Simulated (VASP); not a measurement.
# NiI2 (R-3m) in VASP: single point with PBEsol

Aim: the single point of NiI2 with PBEsol.

All numbers are computed with VASP 6.6.1; they aren't measurements. Logs are shortened: lines on timing, memory, paths and dates and some standing lists are left out, and cuts for length are marked.

## Step 1: The cell of the first run

Symmetry: R-3m, No. 166, trigonal system. The conventional cell has a = 3.871 Å, b = 3.871 Å, c = 19.507 Å, α = 90.00°, β = 90.00°, γ = 120.00°. Within 3.6 Å of Ni (site symmetry -3m) lie 6 I at 2.76 Å. Within 3.6 Å of I (site symmetry 3m) lie 3 Ni at 2.76 Å.

## Step 2: Single point, PBEsol

INCAR

```
SYSTEM = NiI2
PREC = Accurate
ENCUT = 520
EDIFF = 1E-6
ISMEAR = 0
SIGMA = 0.0448
LREAL = .False.
LASPH = .True.
NELM = 80
ALGO = Normal
ISIF = 2
LWAVE = .False.
LCHARG = .False.
GGA = PS
NBANDS = 19
```

KPOINTS

```
regular mesh
0
Gamma
  10 10 10
  0 0 0
```

POSCAR

```
NiI2
1.0
    3.8705900000      0.0000000000      0.0000000000
   -1.9352950000      3.3520320000      0.0000000000
   -1.9352950000      1.1173440000      6.5022240000
Ni I
1 2
Direct
    0.0000000000      0.0000000000      0.0000000000
    0.2500000000      0.7500000000      0.7500000000
    0.7500000000      0.2500000000      0.2500000000
```

Potentials or basis: VASP PAW PBE potentials, release 64 (Ni, I).

Run with:

```sh
$ cat potpaw_PBE.64/Ni/POTCAR potpaw_PBE.64/I/POTCAR > POTCAR
$ mpirun -np 1 vasp_std > vasp.out
```

OUTCAR:

```text
SYSTEM = NiI2
   PREC = Accurate
   ENCUT = 520
   EDIFF = 1E-6
   ISMEAR = 0
   LREAL = .False.
   LASPH = .True.
   NELM = 80
   ISIF = 2
   GGA = PS

 ion  position               nearest neighbor table
   1  0.000  0.000  0.000-   3 2.76   2 2.76   3 2.76   2 2.76   3 2.76   2 2.76
   2  0.250  0.750  0.750-   1 2.76   1 2.76   1 2.76
   3  0.750  0.250  0.250-   1 2.76   1 2.76   1 2.76

  LATTYP: Found a trigonal (rhomboedric) cell.
 ALAT       =     6.8755179735
 COS(alpha) =     0.8415420400

  Lattice vectors:

 A1 = (   0.0000000000,  -2.2346880000,   6.5022240000)
 A2 = (   1.9352950000,   1.1173440000,   6.5022240000)
 A3 = (  -1.9352950000,   1.1173440000,   6.5022240000)

Analysis of symmetry for initial positions (statically):
=====================================================================
 Subroutine PRICEL returns:
 Original cell was already a primitive cell.

 Routine SETGRP: Setting up the symmetry group for a
 trigonal (rhombohedral) supercell.

 Subroutine GETGRP returns: Found 12 space group operations
 (whereof 12 operations were pure point group operations)
 out of a pool of 12 trial point group operations.

The static configuration has the point symmetry D_3d.

Analysis of symmetry for dynamics (positions and initial velocities):
=====================================================================
 Subroutine PRICEL returns:
 Original cell was already a primitive cell.

 Routine SETGRP: Setting up the symmetry group for a
 trigonal (rhombohedral) supercell.

 Subroutine GETGRP returns: Found 12 space group operations
 (whereof 12 operations were pure point group operations)
 out of a pool of 12 trial point group operations.

The dynamic configuration has the point symmetry D_3d.

 Subroutine INISYM returns: Found 12 space group operations
 (whereof 12 operations are pure point group operations),
 and found     1 'primitive' translations

----------------------------------------------------------------------------------------

                                     Primitive cell

  volume of cell :      84.3621

  direct lattice vectors                    reciprocal lattice vectors
     3.870590000  0.000000000  0.000000000     0.258358545  0.149163254  0.051264511
    -1.935295000  3.352032000  0.000000000     0.000000000  0.298326508 -0.051264511
    -1.935295000  1.117344000  6.502224000     0.000000000  0.000000000  0.153793533

  length of vectors
     3.870590000  3.870592366  6.875517529     0.302699296  0.302699117  0.153793533

  position of ions in fractional coordinates (direct lattice)
     0.000000000  0.000000000  0.000000000
     0.250000000  0.750000000  0.750000000
     0.750000000  0.250000000  0.250000000

  ion indices of the primitive-cell ions
   primitive index   ion index
                 1           1
                 2           2
                 3           3

----------------------------------------------------------------------------------------

 KPOINTS: regular mesh

Automatic generation of k-mesh.
 Grid dimensions read from file:
 generate k-points for:   10   10   10

 Generating k-lattice:

  Cartesian coordinates                     Fractional coordinates (reciprocal lattice)
     0.025835854  0.014916325  0.005126451     0.100000000  0.000000000  0.000000000
     0.000000000  0.029832651 -0.005126451     0.000000000  0.100000000  0.000000000
     0.000000000  0.000000000  0.015379353     0.000000000  0.000000000  0.100000000

  Length of vectors
     0.030269930  0.030269912  0.015379353

  Shift w.r.t. Gamma in fractional coordinates (k-lattice)
     0.000000000  0.000000000  0.000000000

 Subroutine IBZKPT returns following result:
 ===========================================

 Found    116 irreducible k-points:

 Following reciprocal coordinates:
            Coordinates               Weight
  0.000000  0.000000  0.000000      1.000000
  0.100000 -0.000000 -0.000000      6.000000
  0.200000 -0.000000 -0.000000      6.000000
  0.300000  0.000000 -0.000000      6.000000
  0.400000 -0.000000 -0.000000      6.000000
  0.500000  0.000000 -0.000000      3.000000
[... 16 lines left out ...]
  0.300000  0.300000  0.000000      6.000000
  0.400000  0.300000 -0.000000     12.000000
 [... further k-points ...]
   k-points           NKPTS =    116   k-points in BZ     NKDIM =    116   number of bands    NBANDS=     19
   number of dos      NEDOS =    301   number of ions     NIONS =      3
   total plane-waves  NPLWV =  48600
   dimension x,y,z NGX =    30 NGY =   30 NGZ =   54
   dimension x,y,z NGXF=    60 NGYF=   60 NGZF=  108
   ions per type =               1   2
   NGX,Y,Z   is equivalent  to a cutoff of  12.89, 12.89, 13.06 a.u.
   NGXF,Y,Z  is equivalent  to a cutoff of  25.77, 25.77, 26.11 a.u.
 SYSTEM =  NiI2
   PREC   = accura    normal or accurate (medium, high low for compatibility)
   ISTART =      0    job   : 0-new  1-cont  2-samecut
   ICHARG =      2    charge: 1-file 2-atom 10-const
   ISPIN  =      1    spin polarized calculation?
   LNONCOLLINEAR =      F non collinear calculations
   LSORBIT =      F    spin-orbit coupling
   LASPH  =      T    aspherical Exc in radial PAW
   ENCUT  =  520.0 eV  38.22 Ry    6.18 a.u.   7.20  7.20 12.78*2*pi/ulx,y,z
   NELM   =     80;   NELMIN=  2; NELMDL= -5     # of ELM steps
   EDIFF  = 0.1E-05   stopping-criterion for ELM
   LREAL  =      F    real-space projection
   EDIFFG = 0.1E-04   stopping-criterion for IOM
   NSW    =      0    number of steps for IOM
   IBRION =     -1    ionic relax: 0-MD 1-quasi-New 2-CG
   NFREE  =      0    steps in history (QN), initial steepest desc. (CG)
   ISIF   =      2    stress and relaxation
   ISYM   =      2    0-nonsym 1-usesym 2-fastsym
   POTIM  = 0.5000    time-step for ionic-motion
   TEBEG  =    0.0;   TEEND  =   0.0 temperature during run
   PSTRESS=    0.0 pullay stress
   NELECT =      24.0000    total number of electrons
   NUPDOWN=      -1.0000    fix difference up-down
   EMIN   =  10.00;   EMAX   =-10.00  energy-range for DOS
   EFERMI =   0.00;   METHOD = LEGACY
   ISMEAR =     0;   SIGMA  =   0.04  broadening in eV -4-tet -1-fermi 0-gaus
   EFERMI_NEDOS =   21; number of points for ismear=-14 and -15
   IALGO  =     38    algorithm
   IMIX   =      4    mixing-type and parameters
     AMIX     =   0.40;   BMIX     =  1.00
     AMIX_MAG =   1.60;   BMIX_MAG =  1.00
  volume/ion in A,a.u.               =      28.12       189.77
  Fermi-wavevector in a.u.,A,eV,Ry     =   1.076704  2.034675 15.773106  1.159291
  Thomas-Fermi vector in A             =   2.212595
   LORBIT       =      0    0 simple, 1 ext, 2 COOP (PROOUT), +10 PAW based schemes
   GGA     = PS    functional components
   LHFCALC =     F    Hartree Fock is set to
   AEXX    =    0.0000 exact exchange contribution
   IVDW    =     0    specifies the selected vdW correction
   LEPSILON=     F    determine dielectric tensor
   LRPA    =     F    only Hartree local field effects (RPA)
 non-spin polarized calculation
 Gauss-broadening in eV      SIGMA  =   0.04
  energy-cutoff  :      520.00
  volume of cell :       84.36
 maximum number of plane-waves:      2290
 NGX is ok and might be reduce to    30
   NGX = 15   NGY = 15   NGZ = 25

 number of electron      24.0000003 magnetization

 Free energy of the ion-electron system (eV)
  ---------------------------------------------------
  ext. energy  EPLUGINS =         0.00000000
  ---------------------------------------------------
  free energy    TOTEN  =        -9.61946264 eV

  energy without entropy =       -9.61406629  energy(sigma->0) =       -9.61676446

 E-fermi :   5.3159     XC(G=0):  -9.5851

 val. band max:        5.3135694648   @ k =   0.5000   0.0000  -0.0000
 cond. band min:       5.3160287842   @ k =   0.3000   0.3000   0.1000
 fundamental gap:      0.0024593195
 Fermi energy:         5.3159017758

 k-point     1 :       0.0000    0.0000    0.0000
  band No.  band energies     occupation
      1      -8.6914      2.00000
      2      -7.6730      2.00000
      3      -0.3067      2.00000
      4       2.6117      2.00000
      5       2.6117      2.00000
      6       4.0136      2.00000
[... 11 lines left out ...]
     18      13.3010      0.00000
     19      13.7053      0.00000

 k-point     2 :       0.1000   -0.0000   -0.0000
  band No.  band energies     occupation
      1      -8.6119      2.00000
      2      -7.6330      2.00000
      3      -0.1903      2.00000
      4       2.4270      2.00000
      5       2.6052      2.00000
      6       3.5842      2.00000
[... 11 lines left out ...]
     18      12.9771      0.00000
     19      13.5266      0.00000

 k-point     3 :       0.2000   -0.0000   -0.0000
  band No.  band energies     occupation
      1      -8.3868      2.00000
      2      -7.5287      2.00000
      3       0.1404      2.00000
      4       1.9251      2.00000
      5       2.4573      2.00000
      6       2.5790      2.00000
[... 11 lines left out ...]
     18      12.4912      0.00000
     19      13.1976      0.00000

 k-point     4 :       0.3000    0.0000   -0.0000
  band No.  band energies     occupation
      1      -8.0602      2.00000
      2      -7.4093      2.00000
      3       0.5598      2.00000
      4       1.2340      2.00000
      5       1.4800      2.00000
      6       2.5225      2.00000
[... 407 lines left out ...]
     18      12.9071      0.00000
     19      13.3761      0.00000

 k-point    23 :       0.3000    0.3000    0.0000
  band No.  band energies     occupation
      1      -7.4205      2.00000
      2      -7.2910      2.00000
      3       0.3747      2.00000
      4       0.9693      2.00000
      5       1.2132      2.00000
      6       1.5601      2.00000
[... 11 lines left out ...]
     18      13.3402      0.00000
     19      13.5176      0.00000

 k-point    24 :       0.4000    0.3000   -0.0000
  band No.  band energies     occupation
      1      -7.3938      2.00000
      2      -7.3163      2.00000
      3       0.2458      2.00000
      4       0.8455      2.00000
      5       1.1739      2.00000
      6       1.7447      2.00000
[... 11 lines left out ...]
     18      13.3568      0.00000
     19      13.9347      0.00000

 [... further k-points ...]

------------------------ aborting loop because EDIFF is reached ----------------------------------------

  FORCE on cell =-STRESS in cart. coord.  units (eV):
  Direction    XX          YY          ZZ          XY          YZ          ZX
  --------------------------------------------------------------------------------------
  -------------------------------------------------------------------------------------
  Total       -2.2785962     -2.2786000     -3.5840011      0.0000000     -0.0000000      0.0000000
  in kB      -43.2743652    -43.2744357    -68.0661934      0.0000000     -0.0000000      0.0000000
  external PRESSURE =     -51.5383314 kB  Pullay stress =       0.0000000 kB

 VOLUME and BASIS-vectors are now :
 -----------------------------------------------------------------------------
  energy-cutoff  :      520.00
  volume of cell :       84.36
      direct lattice vectors                 reciprocal lattice vectors
     3.870590000  0.000000000  0.000000000     0.258358545  0.149163254  0.051264511
    -1.935295000  3.352032000  0.000000000     0.000000000  0.298326508 -0.051264511
    -1.935295000  1.117344000  6.502224000     0.000000000  0.000000000  0.153793533

 POSITION                                       TOTAL-FORCE (eV/Angst)
 -----------------------------------------------------------------------------------
      0.00000      0.00000      0.00000         0.000000      0.000000      0.000000
     -1.93529      3.35203      4.87667         0.000000     -0.000000      0.994737
      1.93529      1.11734      1.62556        -0.000000      0.000000     -0.994737
 -----------------------------------------------------------------------------------
    total drift:                               -0.000000      0.000000      0.000000

  FREE ENERGIE OF THE ION-ELECTRON SYSTEM (eV)
  ---------------------------------------------------
  free  energy   TOTEN  =        -9.6194626385 eV

  energy  without entropy=       -9.6140662861  energy(sigma->0) =       -9.61676446
```

Run time: 2 min. Hardware: 1 thread of AMD EPYC 7R13 (Zen 3), shared host; peak memory 0.31 GiB.

What came out:

```
Free energy            : -9.6195 eV
Pressure               : -5.2 GPa
Largest force          : 0.995 eV/Å
Band gap on the k mesh : zero (band 12 reaches 5.83 eV, above the bottom of band 13 at 5.14 eV)
```

Forces in eV/Å, atoms in the order of the input:
```
Ni   0.000  0.000  0.000
I    0.000  0.000  0.995
I    0.000  0.000 -0.995
```

Caveat: the PAW data sets were made with another functional, which shifts forces and pressure a little; spin-orbit coupling is left out, which moves the levels of the heavy elements; this functional lacks dispersion, which binds the layers, so the pressure and a relaxed spacing across them are unreliable; the run has no spin polarisation; semilocal functionals often make such compounds metallic where correlation or magnetic order opens a gap, which also shifts bond lengths.
